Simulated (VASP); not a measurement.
A run of VASP 6.6.1:

The input POSCAR:

```
BaFeO3
1.0
    4.0200000000      0.0000000000      0.0000000000
    0.0000000000      4.0200000000      0.0000000000
    0.0000000000      0.0000000000      4.0200000000
Ba Fe O
1 1 3
Direct
    0.0000000000      0.0000000000      0.0000000000
    0.5000000000      0.5000000000      0.5000000000
    0.5000000000      0.0000000000      0.5000000000
    0.0000000000      0.5000000000      0.5000000000
    0.5000000000      0.5000000000      0.0000000000
```

INCAR.step1

```
PREC     = Accurate       # precision mode
ENCUT    = 600            # plane-wave cutoff, eV
EDIFF    = 1E-8           # SCF threshold, eV
ISMEAR   = 0              # smearing method
SIGMA    = 0.02           # smearing width, eV
LREAL    = False          # projectors in reciprocal space
LASPH    = True           # aspherical terms in the spheres
NELM     = 150            # most SCF steps
ALGO     = Normal         # electronic algorithm
ISIF     = 3              # what is computed and relaxed
LWAVE    = False          # write WAVECAR
LCHARG   = False          # write CHGCAR
ISPIN    = 2              # spin polarisation
MAGMOM   = 0 3 0 0 0      # initial moments
LORBIT   = 11             # projections on sites
LMAXMIX  = 4              # l up to which the mixer works
GGA      = PS             # functional
IBRION   = 2              # ionic algorithm
NSW      = 40             # ionic steps
EDIFFG   = -0.002         # ionic threshold
```

Contents of INCAR.step2:

```
PREC     = Accurate       # precision mode
ENCUT    = 600            # plane-wave cutoff, eV
EDIFF    = 1E-8           # SCF threshold, eV
ISMEAR   = 0              # smearing method
SIGMA    = 0.02           # smearing width, eV
LREAL    = False          # projectors in reciprocal space
LASPH    = True           # aspherical terms in the spheres
NELM     = 150            # most SCF steps
ALGO     = Normal         # electronic algorithm
ISIF     = 3              # what is computed and relaxed
LWAVE    = False          # write WAVECAR
LCHARG   = False          # write CHGCAR
ISPIN    = 2              # spin polarisation
MAGMOM   = 0 3 0 0 0      # initial moments
LORBIT   = 11             # projections on sites
LMAXMIX  = 4              # l up to which the mixer works
GGA      = PS             # functional
IBRION   = 6              # ionic algorithm
NFREE    = 2            
POTIM    = 0.015          # step
NSW      = 1              # ionic steps
```

Contents of KPOINTS:

```
regular mesh
0
Gamma
  4 4 4
```

Potentials or basis: VASP PAW PBE potentials, release 64 (Ba_sv, Fe, O).

Launch:

```bash
$ cat potpaw_PBE.64/Ba_sv/POTCAR potpaw_PBE.64/Fe/POTCAR potpaw_PBE.64/O/POTCAR > POTCAR
$ cp INCAR.step1 INCAR
$ mpirun -np 1 vasp_std > vasp.out
$ cp CONTCAR POSCAR
$ cp INCAR.step2 INCAR
$ mpirun -np 1 vasp_std > vasp.out
```

Hardware: 1 thread of Intel(R) Xeon(R) Platinum 8559C (Emerald Rapids), with other jobs on the host.

**Question.** Estimate the wall time of this run.

**Answer.** Run time: 31 min on 1 thread of Intel(R) Xeon(R) Platinum 8559C (Emerald Rapids), on a shared host, peak memory 0.32 GiB. 
